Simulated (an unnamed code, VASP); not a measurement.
# Cross-check of MgF2 (Sellaite) between VASP and the unnamed code, part 3 of 3

Aim: how closely do two programs agree when they are given the same cell, functional and k mesh? The cell is taken from a series of runs on this material, whose earlier steps may have relaxed, scaled, displaced or heated it; both programs get it as it stands.

VASP 6.6.1 and the unnamed code.

So far: unnamed code: dielectric response, r2SCAN; Comparison; VASP: dielectric response, PBE; the unnamed code: dielectric response, PBE; Side by side; Further runs.

**9. VASP: dielectric response, LDA**

Level of this step: LDA; plane waves and PAW (Mg, F) (VASP).

The response to a field tests empty states and converges slowly with the mesh.

Input file INCAR:

```
SYSTEM = MgF2
PREC = Accurate
ENCUT = 520
EDIFF = 1E-08
NELM = 100
ISMEAR = 0
SIGMA = 0.01
LREAL = .FALSE.
ALGO = Normal
GGA = CA
NBANDS = 22
LORBIT = 11
LWAVE = .FALSE.
LCHARG = .FALSE.
KPAR = 2
ISIF = 2
LEPSILON = .TRUE.
```

Input file POSCAR:

```
MgF2
1.0
    4.6250000000      0.0000000000      0.0000000000
    0.0000000000      4.6250000000      0.0000000000
    0.0000000000      0.0000000000      3.0520000000
Mg F
2 4
Direct
    0.0000000000      0.0000000000      0.0000000000
    0.5000000000      0.5000000000      0.5000000000
    0.3030000000      0.3030000000      0.0000000000
    0.1970000000      0.8030000000      0.5000000000
    0.6970000000      0.6970000000      0.0000000000
    0.8030000000      0.1970000000      0.5000000000
```

Input file KPOINTS:

```
Automatic mesh
0
Gamma
5 5 7
0 0 0
```

Potentials, in the order of the species: Mg and F (LDA family, release 64).

Run with:

```
$ mpirun -np 2 vasp_std
```

Numbers of over 12 decimals in the logs are rounded to 6 here.

The program printed:

```text
[banner, memory and clock lines left out]
running    2 mpi-ranks, on    1 nodes
[...]
LDA part: xc-table for (Slater(with rela. corr.)+CA(PZ))
 , standard interpolation
 POSCAR, INCAR and KPOINTS ok, starting setup
[...]
entering main loop
       N       E                     dE             d eps       ncg     rms          rms(c)
DAV:   1     0.173171581408E+03    0.17317E+03   -0.17886E+04  1112   0.135E+03
DAV:   2    -0.292772993542E+02   -0.20245E+03   -0.19673E+03  1346   0.311E+02
DAV:   3    -0.375095346180E+02   -0.82322E+01   -0.82119E+01  1308   0.623E+01
DAV:   4    -0.375579121918E+02   -0.48378E-01   -0.48373E-01  1182   0.549E+00
[...]
DAV:  10    -0.350159947422E+02   -0.94739E-05   -0.19041E-04  1236   0.114E-01    0.441E-03
DAV:  11    -0.350159947010E+02    0.41182E-07   -0.39607E-06  1272   0.157E-02    0.219E-03
DAV:  12    -0.350159947057E+02   -0.47016E-08   -0.77067E-08  1248   0.217E-03
   1 F= -.35015995E+02 E0= -.35015995E+02  d E =-.427006E-48
[...]
change of polarisation eV/A/(eV/A) component  2 :    -0.004     0.360    -0.021
 dielectric tensor                  component  2 :    -0.012     1.998    -0.057
 Linear response to external field, progress :
  Direction:   3
       N       E                     dE             d eps       ncg     rms          rms(c)
RMM:   1    -0.198849604130E+00   -0.19885E+00   -0.37775E-01  1909   0.220E+00
RMM:   2    -0.197414129767E+00    0.14355E-02   -0.27396E-03  1735   0.331E-01    0.697E-01
RMM:   3    -0.191797609658E+00    0.56165E-02   -0.29322E-03  1527   0.400E-01    0.406E-01
RMM:   4    -0.198570696351E+00   -0.67731E-02   -0.60693E-03  1579   0.554E-01    0.373E-02
RMM:   5    -0.199399620356E+00   -0.82892E-03   -0.70430E-05  1749   0.677E-02    0.340E-03
RMM:   6    -0.199467488349E+00   -0.67868E-04   -0.11129E-06  1787   0.682E-03    0.171E-03
RMM:   7    -0.199484861507E+00   -0.17373E-04   -0.51109E-08  1747   0.168E-03    0.279E-04
RMM:   8    -0.199487035431E+00   -0.21739E-05   -0.63092E-09  1752   0.323E-04    0.597E-05
RMM:   9    -0.199486696264E+00    0.33917E-06   -0.38510E-09  1342   0.128E-04    0.862E-06
 change of polarisation eV/A/(eV/A) component  3 :    -0.025    -0.016     0.372
 dielectric tensor                  component  3 :    -0.068    -0.045     2.032
 Born effective charges drift removed
```

Hardware: 2 MPI ranks of AMD EPYC 7R43 (Zen 3), shared host.

From OUTCAR (step 9):

```text
  Total       -2.5337205     -2.5337205     -2.5882720      0.0000000      0.0000000      0.0000000
  in kB      -62.1815128    -62.1815128    -63.5202938      0.0000000      0.0000000      0.0000000
  external PRESSURE =     -62.6277731 kB  Pullay stress =       0.0000000 kB

 POSITION                                       TOTAL-FORCE (eV/Angst)
 -----------------------------------------------------------------------------------
      0.00000      0.00000      0.00000         0.000000      0.000000      0.000000
      2.31250      2.31250      1.52600         0.000000      0.000000      0.000000
      1.40137      1.40137      0.00000         0.031094      0.031094      0.000000
      0.91113      3.71387      1.52600        -0.031094      0.031094      0.000000
      3.22363      3.22363      0.00000        -0.031094     -0.031094     -0.000000
      3.71387      0.91113      1.52600         0.031094     -0.031094      0.000000
 -----------------------------------------------------------------------------------
    total drift:                                0.000000     -0.000000     -0.000000

 MACROSCOPIC STATIC DIELECTRIC TENSOR (including local field effects in DFT)
 ------------------------------------------------------
           1.998463     0.000000     0.000000
          -0.000000     1.998463     0.000000
           0.000000     0.000000     2.032292
 ------------------------------------------------------

[... 2 parts as in an earlier step ...]
```

**10. The unnamed code: dielectric response, LDA**

The same cell, functional (in two slightly different forms) and mesh now go to the unnamed code, which takes its cutoff from its data sets.

The cell is taken from a series of runs on this material, whose earlier steps may have relaxed, scaled, displaced or heated it; both programs get it as it stands.

Input file input.yaml:

```yaml
crystal:
  lattice:
    - [4.625, 0.0, 0.0]
    - [0.0, 4.625, 0.0]
    - [0.0, 0.0, 3.052]
  atoms:
    - { symbol: Mg, position: [0.0, 0.0, 0.0] }
    - { symbol: Mg, position: [0.5, 0.5, 0.5] }
    - { symbol: F, position: [0.303, 0.303, 0.0] }
    - { symbol: F, position: [0.197, 0.803, 0.5] }
    - { symbol: F, position: [0.697, 0.697, 0.0] }
    - { symbol: F, position: [0.803, 0.197, 0.5] }
kpoints:
  mp_grid: { grid: [5, 5, 7] }
scf:
  occupations: { method: fixed }
hamiltonian:
  xc: lda
  pseudopotentials: { kind: paw }
dielectric: {}
```

Run with:

```
$ dft run input.yaml --threads 4 --pin off --max-ram 8192MiB --backend cpu --events-out ev --progress --plain --runs-dir out
```

The program printed:

```text
[...]
Crystal: 6 atoms, lattice volume = 65.284 Å³
Basis set: ecut = 420 eV, 1259 PW (Γ), exchange–correlation on 64×64×48 points (8 copies of the dense FFT grid, shifted against one another)
Bands: 30, of which v1, the nominal top of the filled ones, is band 24 counted from 1 (23 counted from 0)
Symmetry: 16 space group operations
k-points: 54 of 175 (irreducible under 2 space group operations, time reversal used)
[...]
0.04394    1.97499    0.00000
         0.00000    0.00000    2.07083
    site 1:
         1.97499   -0.04394    0.00000
        -0.04394    1.97499    0.00000
[...]
site 2:
[...]
site 3:
[...]
site 4:
[...]
0.00000    0.00000   -1.03541
    site 5:
        -0.98749    0.21158    0.00000
         0.21158   -0.98749    0.00000
         0.00000    0.00000   -1.03541
  Z* charge neutrality: 6.036e-5 e pre-enforcement
[...]
[key lines of the parts left out:]
SCF converged after 8 iterations
Free energy (F): -6988.644727 eV
Fermi energy:    2.029398 eV
```

It took 6.1 s on 4 threads of Intel Xeon Platinum 8559C (Emerald Rapids), shared host; peak memory 0.64 GiB.

**11. Side by side**

What differs besides the data sets and the points named for the pairs above, as far as they apply: the two LDA forms differ slightly; VASP's log shows a relativistic correction to its local exchange, the unnamed code's none. Total energies have different zeros and are not compared.

The two programs side by side:

| quantity | unnamed code | VASP | difference |
| --- | --- | --- | --- |
| ε∞ xx | 2.04 | 2.00 | +2.01 % |
| ε∞ yy | 2.04 | 2.00 | +2.01 % |
| ε∞ zz | 2.08 | 2.03 | +2.22 % |

**12. Outcome**

| Property | Result |
| --- | --- |
| difference in ε∞ zz (dielectric response, r2SCAN) | 2.3 % |
| difference in ε∞ zz (dielectric response, PBE) | 2.3 % |
| difference in ε∞ zz (dielectric response, LDA) | 2.2 % |

The difference in ε∞ zz is 2.3 % (dielectric response, r2SCAN), within the 5 % picked in this series as the mark of a large difference. Dielectric response, PBE, VASP with the data sets Mg_sv_GW and F_GW and a cutoff of 790 eV: the difference in ε∞ xx goes from 2.1 to 0.10 %; the difference in ε∞ yy goes from 2.1 to 0.10 %; the difference in ε∞ zz goes from 2.3 to 0.055 %. Such differences can come from data sets, numerical settings and the points named under the comparisons, not from the functional's error against experiment.

[Lines on the potential files, build, host, timing and source positions are cut from VASP's logs without a mark.]

[Logs are printed without paths, hosts, clocks, repeated set-up lines and the standing remarks that a program may print on its own settings, such as how far it seeks lower states.]

[Hosts, paths, dates, database ids (printed as entryN), source tags and the programs' standing remarks are cut or masked in the printed files.]
